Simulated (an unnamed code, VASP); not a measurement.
# Cross-check of MoPO5 between VASP and the unnamed code, part 2 of 2

Wanted: the spread between two codes on one cell, functional and k mesh. The cell is taken from a series of runs on this material, whose earlier steps may have relaxed, scaled, displaced or heated it; both programs get it as it stands.

VASP 6.6.1 and the unnamed code.

So far: The structure; the unnamed code: single point, HSE06.

## 3. VASP: single point, HSE06

Level of this step: HSE06, spin-polarised from a ferromagnetic start; plane waves and PAW (Mo_sv, P, O) (VASP).

The same cell, functional, mesh and smearing now go to VASP, with its own data sets.

Lines of VASP's logs that name or quote its potential files are left out.

The run reads the wave functions of an earlier VASP run, which isn't shown here.

The input, INCAR:

```
SYSTEM = MoPO5
PREC = Accurate
ENCUT = 520
EDIFF = 1E-06
NELM = 100
ISMEAR = -1
SIGMA = 0.01
LREAL = .FALSE.
ALGO = Normal
LHFCALC = .TRUE.
AEXX = 0.25
GGA = PE
HFSCREEN = 0.208
LASPH = .TRUE.
NBANDS = 71
ISPIN = 2
MAGMOM = 0.41 0.41 0 0 0.02 0.02 0.02 0.02 -0.06 -0.06 0.02 0.02 0.02 0.02
LMAXMIX = 4
PRECFOCK = Fast
LORBIT = 11
LWAVE = .FALSE.
LCHARG = .FALSE.
ISIF = 2
```

The input, POSCAR:

```
MoPO5
1.0
    6.2061305200      0.0000000000      0.0000000000
    0.0000000000      6.2061305200      0.0000000000
    0.0000000000      0.0000000000      4.2141989400
Mo P O
2 2 10
Direct
    0.5000000000      0.0000000000      0.1946273600
    0.0000000000      0.5000000000      0.8053726400
    0.0000000000      0.0000000000      0.5000000000
    0.5000000000      0.5000000000      0.5000000000
    0.8070868200      0.9441376600      0.2905760100
    0.4441376600      0.6929131800      0.2905760100
    0.5558623400      0.3070868200      0.2905760100
    0.1929131800      0.0558623400      0.2905760100
    0.0000000000      0.5000000000      0.2031386600
    0.5000000000      0.0000000000      0.7968613400
    0.3070868200      0.4441376600      0.7094239900
    0.9441376600      0.1929131800      0.7094239900
    0.0558623400      0.8070868200      0.7094239900
    0.6929131800      0.5558623400      0.7094239900
```

The input, KPOINTS:

```
Automatic mesh
0
Gamma
2 2 3
0 0 0
```

The projector-augmented-wave data sets are Mo_sv, P and O (PBE family, release 64).

The run is started by

```console
export OMP_NUM_THREADS=4
mpirun -np 1 vasp_std
```

Numbers of over 12 decimals in the logs are rounded to 6 here.

Log:

```text
[banner, memory and clock lines left out]
running    1 mpi-ranks, on    1 nodes
 distrk:  each k-point on    1 cores,    1 groups
 distr:  one band on    1 cores,    1 groups
 Offloading initialized ...    1 GPUs detected
 POSCAR found type information on POSCAR MoP O
 POSCAR found :  3 types and      14 ions
 LDA part: xc-table for (Slater+PW92), standard interpolation
 found WAVECAR, reading the header
 POSCAR, INCAR and KPOINTS ok, starting setup
 FFT: planning ... GRIDC
 FFT: planning ... GRID_SOFT
 FFT: planning ... GRID
 reading WAVECAR
 the WAVECAR file was read successfully
 initial charge from wavefunction
 entering main loop
       N       E                     dE             d eps       ncg     rms          rms(c)
DAV:   1    -0.139151847610E+03   -0.13915E+03   -0.21498E+00  1874   0.876E+00    0.760E+00
DAV:   2    -0.139017685133E+03    0.13416E+00   -0.46819E-01  1929   0.413E+00    0.424E+00
DAV:   3    -0.139024906094E+03   -0.72210E-02   -0.39783E-02  1969   0.114E+00    0.239E+00
DAV:   4    -0.139020511363E+03    0.43947E-02   -0.17856E-02  1830   0.703E-01    0.140E+00
DAV:   5    -0.139019882788E+03    0.62858E-03   -0.17949E-03  1938   0.248E-01    0.751E-01
DAV:   6    -0.139019767972E+03    0.11482E-03   -0.91978E-04  1968   0.153E-01    0.404E-01
DAV:   7    -0.139019694625E+03    0.73347E-04   -0.95089E-05  1930   0.694E-02    0.240E-01
DAV:   8    -0.139019691027E+03    0.35974E-05   -0.62185E-05  1962   0.404E-02    0.141E-01
DAV:   9    -0.139019685941E+03    0.50866E-05   -0.69835E-06  1856   0.167E-02    0.773E-02
DAV:  10    -0.139019686596E+03   -0.65541E-06   -0.41361E-06  1730   0.107E-02
   1 F= -.13901969E+03 E0= -.13901969E+03  d E =-.490770E-14  mag=     2.0000
```

OUTCAR, selected parts (step 3):

```text
ion  position               nearest neighbor table
   1  0.500  0.000  0.195-  10 1.68   6 1.98   7 1.98   8 1.98   5 1.98  10 2.54
   2  0.000  0.500  0.805-   9 1.68  11 1.98  12 1.98  13 1.98  14 1.98   9 2.54
   3  0.000  0.000  0.500-   5 1.53   8 1.53  12 1.53  13 1.53
   4  0.500  0.500  0.500-   6 1.53   7 1.53  11 1.53  14 1.53
   5  0.807  0.944  0.291-   3 1.53   1 1.98
   6  0.444  0.693  0.291-   4 1.53   1 1.98
   7  0.556  0.307  0.291-   4 1.53   1 1.98
   8  0.193  0.056  0.291-   3 1.53   1 1.98
   9  0.000  0.500  0.203-   2 1.68   2 2.54
  10  0.500  0.000  0.797-   1 1.68   1 2.54
  11  0.307  0.444  0.709-   4 1.53   2 1.98
  12  0.944  0.193  0.709-   3 1.53   2 1.98
  13  0.056  0.807  0.709-   3 1.53   2 1.98
  14  0.693  0.556  0.709-   4 1.53   2 1.98

  LATTYP: Found a simple tetragonal cell.
 ALAT       =     6.2061305200
 C/A-ratio  =     0.6790380780

 Subroutine GETGRP returns: Found  8 space group operations
 (whereof  4 operations were pure point group operations)

The static configuration has the point symmetry S_4 .
 The point group associated with its full space group is C_4h.

 Found      6 irreducible k-points:

   k-points           NKPTS =      6   k-points in BZ     NKDIM =     12   number of bands    NBANDS=     71

   dimension x,y,z NGX =    48 NGY =   48 NGZ =   32
   dimension x,y,z NGXF=    96 NGYF=   96 NGZF=   64

   ENCUT  =  520.0 eV  38.22 Ry    6.18 a.u.  11.54 11.54  7.84*2*pi/ulx,y,z

   NELECT =      98.0000    total number of electrons

 k-points in reciprocal lattice and weights: Automatic mesh
   0.00000000  0.00000000  0.00000000       0.083
   0.50000000  0.00000000  0.00000000       0.167
   0.50000000  0.50000000  0.00000000       0.083
   0.00000000  0.00000000  0.33333333       0.167
   0.50000000  0.00000000  0.33333333       0.333
   0.50000000  0.50000000  0.33333333       0.167

  exchange ACFDT corr.  =         0.00000000  see jH, gK, PRB 81, 115126

 average (electrostatic) potential at core
       1 -73.9370       2 -73.9370       3 -82.7579       4 -82.7579       5 -65.0051
       6 -65.0051       7 -65.0051       8 -65.0051       9 -65.8953      10 -65.8953
      11 -65.0051      12 -65.0051      13 -65.0051      14 -65.0051

 E-fermi :   3.9884

 spin component 1
 k-point     1 :       0.0000    0.0000    0.0000
  band No.  band energies     occupation
    ...
     46       0.7434      1.00000
     47       0.7434      1.00000
     48       1.1895      1.00000
     49       3.1536      1.00000
     50       3.5595      1.00000
     51       6.7326      0.00000
     52       6.7326      0.00000
     53       6.7576      0.00000
     54       6.7576      0.00000
     55       7.5072      0.00000
    ...

 k-point     2 :       0.5000    0.0000    0.0000
  band No.  band energies     occupation
    ...
     46       0.6104      1.00000
     47       0.9749      1.00000
     48       0.9749      1.00000
     49       3.4633      1.00000
     50       3.4633      1.00000
     51       6.2965      0.00000
     52       6.2965      0.00000
     53       6.7385      0.00000
     54       6.7385      0.00000
     55       7.8338      0.00000
    ...

 k-point     3 :       0.5000    0.5000    0.0000
  band No.  band energies     occupation
    ...
     46       0.7869      1.00000
     47       1.0247      1.00000
     48       1.0247      1.00000
     49       3.3356      1.00000
     50       3.3356      1.00000
     51       6.2955      0.00000
     52       6.2955      0.00000
     53       6.3541      0.00000
     54       6.3541      0.00000
     55       7.8911      0.00000
    ...

 k-point     4 :       0.0000    0.0000    0.3333
  band No.  band energies     occupation
    ...
     46       1.0356      1.00000
     47       1.1756      1.00000
     48       1.1756      1.00000
     49       3.0116      1.00000
     50       3.6885      1.00000
     51       7.0952      0.00000
     52       7.0952      0.00000
     53       7.2109      0.00000
     54       7.2110      0.00000
     55       8.4508      0.00000
    ...

 k-point     5 :       0.5000    0.0000    0.3333
  band No.  band energies     occupation
    ...
     46       1.0136      1.00000
     47       1.1715      1.00000
     48       1.1715      1.00000
     49       3.4505      1.00000
     50       3.4505      1.00000
     51       6.8115      0.00000
     52       6.8115      0.00000
     53       7.1405      0.00000
     54       7.1405      0.00000
     55       9.0457      0.00000
    ...

 k-point     6 :       0.5000    0.5000    0.3333
  band No.  band energies     occupation
    ...
     47       1.1788      1.00000
     48       1.1788      1.00000
     49       3.4275      1.00000
     50       3.4275      1.00000
     51       6.6462      0.00000
     52       6.7039      0.00000
     53       6.9901      0.00000
     54       7.0036      0.00000
     55       9.4772      0.00000
     56       9.4772      0.00000
    ...

  Total       -1.2613139     -1.2613139     -1.1943691     -0.0000038      0.0000000     -0.0000000
  in kB      -12.4502169    -12.4502169    -11.7894158     -0.0000374      0.0000000     -0.0000000
  external PRESSURE =     -12.2299499 kB  Pullay stress =       0.0000000 kB

  energy-cutoff  :      520.00
  volume of cell :      162.31
      direct lattice vectors                 reciprocal lattice vectors
     6.206130520  0.000000000  0.000000000     0.161130997  0.000000000  0.000000000
     0.000000000  6.206130520  0.000000000     0.000000000  0.161130997  0.000000000
     0.000000000  0.000000000  4.214198940     0.000000000  0.000000000  0.237293022

 POSITION                                       TOTAL-FORCE (eV/Angst)
 -----------------------------------------------------------------------------------
      3.10307      0.00000      0.82020         0.000000      0.000000     -0.437284
      0.00000      3.10307      3.39400        -0.000000      0.000000      0.437284
      0.00000      0.00000      2.10710        -0.000000      0.000000      0.000000
      3.10307      3.10307      2.10710         0.000000      0.000000      0.000000
      5.00889      5.85944      1.22455        -0.082648      0.100394      0.103985
      2.75638      4.30031      1.22455         0.100394      0.082648      0.103985
      3.44975      1.90582      1.22455        -0.100394     -0.082648      0.103985
      1.19724      0.34669      1.22455         0.082648     -0.100394      0.103985
      0.00000      3.10307      0.85607         0.000000     -0.000000     -0.702909
      3.10307      0.00000      3.35813         0.000000      0.000000      0.702909
      1.90582      2.75638      2.98965        -0.082648      0.100394     -0.103985
      5.85944      1.19724      2.98965         0.100394      0.082648     -0.103985
      0.34669      5.00889      2.98965        -0.100394     -0.082648     -0.103985
      4.30031      3.44975      2.98965         0.082648     -0.100394     -0.103985
 -----------------------------------------------------------------------------------
    total drift:                                0.000004      0.000003      0.000021

  FREE ENERGIE OF THE ION-ELECTRON SYSTEM (eV)
  ---------------------------------------------------
  free  energy   TOTEN  =      -139.0196865960 eV

  energy  without entropy=     -139.0196865960  energy(sigma->0) =     -139.01968660

 total charge
# of ion       s       p       d       tot
------------------------------------------
    1        2.354   6.304   3.700  12.358
    2        2.354   6.304   3.700  12.358
    3        0.900   1.522   0.000   2.422
    4        0.900   1.522   0.000   2.422
    5        1.567   3.662   0.000   5.229
    6        1.567   3.662   0.000   5.229
    7        1.567   3.662   0.000   5.229
    8        1.567   3.662   0.000   5.229
    9        1.608   3.447   0.000   5.055
   10        1.608   3.447   0.000   5.055
   11        1.567   3.662   0.000   5.229
   12        1.567   3.662   0.000   5.229
   13        1.567   3.662   0.000   5.229
   14        1.567   3.662   0.000   5.229
--------------------------------------------------
tot         22.257  51.844   7.399  81.500

 magnetization (x)
# of ion       s       p       d       tot
------------------------------------------
    1        0.007   0.007   0.871   0.884
    2        0.007   0.007   0.871   0.884
    3        0.003   0.005   0.000   0.008
    4        0.003   0.005   0.000   0.008
    5        0.001   0.023   0.000   0.024
    6        0.001   0.023   0.000   0.024
    7        0.001   0.023   0.000   0.024
    8        0.001   0.023   0.000   0.024
    9       -0.001  -0.064   0.000  -0.065
   10       -0.001  -0.064   0.000  -0.065
   11        0.001   0.023   0.000   0.024
   12        0.001   0.023   0.000   0.024
   13        0.001   0.023   0.000   0.024
   14        0.001   0.023   0.000   0.024
--------------------------------------------------
tot          0.022   0.082   1.741   1.845

[... 6 further parts left out ...]
```

The run ends at a pressure of -1.22 GPa, with forces up to 0.70 eV/Å.

## 4. Comparison

Known differences besides the potentials themselves: exact exchange at q = 0 is treated differently, which shows on coarse meshes; VASP keeps PBE cores, the unnamed code makes them for the functional; the cutoff is 420 eV in the unnamed code and 520 eV in VASP; VASP takes a coarser grid for exact exchange (PRECFOCK = Fast); site moments are counted in spheres of each program's own size. Total energies have different zeros and are not compared.

Compared:

| quantity | unnamed code | VASP | difference |
| --- | --- | --- | --- |
| gap on the k mesh (eV) | 2.614 | 2.607 | +0.007 |
| total moment (μB) | 2.00 | 2.00 | 0.00 |
| moment on Mo1 (μB) | 0.41 | 0.88 | -0.47 |
| moment on Mo2 (μB) | 0.41 | 0.88 | -0.47 |
| moment on O10 (μB) | -0.06 | -0.07 | +0.01 |
| moment on O9 (μB) | -0.06 | -0.07 | +0.01 |

Forces on 8 of the 14 atoms, those with the largest forces and the largest differences (eV/Å; atoms numbered as in POSCAR):

| atom | unnamed code x, y, z | VASP x, y, z |
| --- | --- | --- |
| Mo1 | 0.000, 0.000, -0.614 | 0.000, 0.000, -0.437 |
| Mo2 | 0.000, 0.000, 0.614 | 0.000, 0.000, 0.437 |
| O7 | -0.052, -0.249, -0.017 | -0.100, -0.083, 0.104 |
| O8 | 0.249, -0.052, -0.017 | 0.083, -0.100, 0.104 |
| O9 | 0.000, 0.000, -0.920 | 0.000, 0.000, -0.703 |
| O10 | 0.000, 0.000, 0.920 | 0.000, 0.000, 0.703 |
| O12 | 0.052, 0.249, 0.017 | 0.100, 0.083, -0.104 |
| O13 | -0.052, -0.249, 0.017 | -0.100, -0.083, -0.104 |

The forces differ by 111 meV/Å r.m.s., which is 56.8 % of the r.m.s. force of 0.195 eV/Å (both taken over all components). A gap on the mesh is an upper bound, since the band edges may lie between its points. The total moments and the pattern agree; the site moments differ because the programs count them in spheres of different size.

## 5. Results

| Item | Value |
| --- | --- |
| r.m.s. force difference (single point, HSE06) | 111 meV/Å |

The r.m.s. force difference is 111 meV/Å (single point, HSE06), beyond the 12 meV/Å picked in this series as the mark of a large difference. What causes the difference of the single point, HSE06 pair stays open here. Such differences can come from data sets, numerical settings and the points named under the comparisons, not from the functional's error against experiment.

[Lines on the potential files, build, host, timing and source positions are cut from VASP's logs without a mark.]

[Logs are printed without paths, hosts, clocks, repeated set-up lines and the standing remarks that a program may print on its own settings, such as how far it seeks lower states.]

[Hosts, paths, dates, database ids (printed as entryN), source tags and the programs' standing remarks are cut or masked in the printed files.]

[VASP runs that did not converge can be left out without a line of their own.]
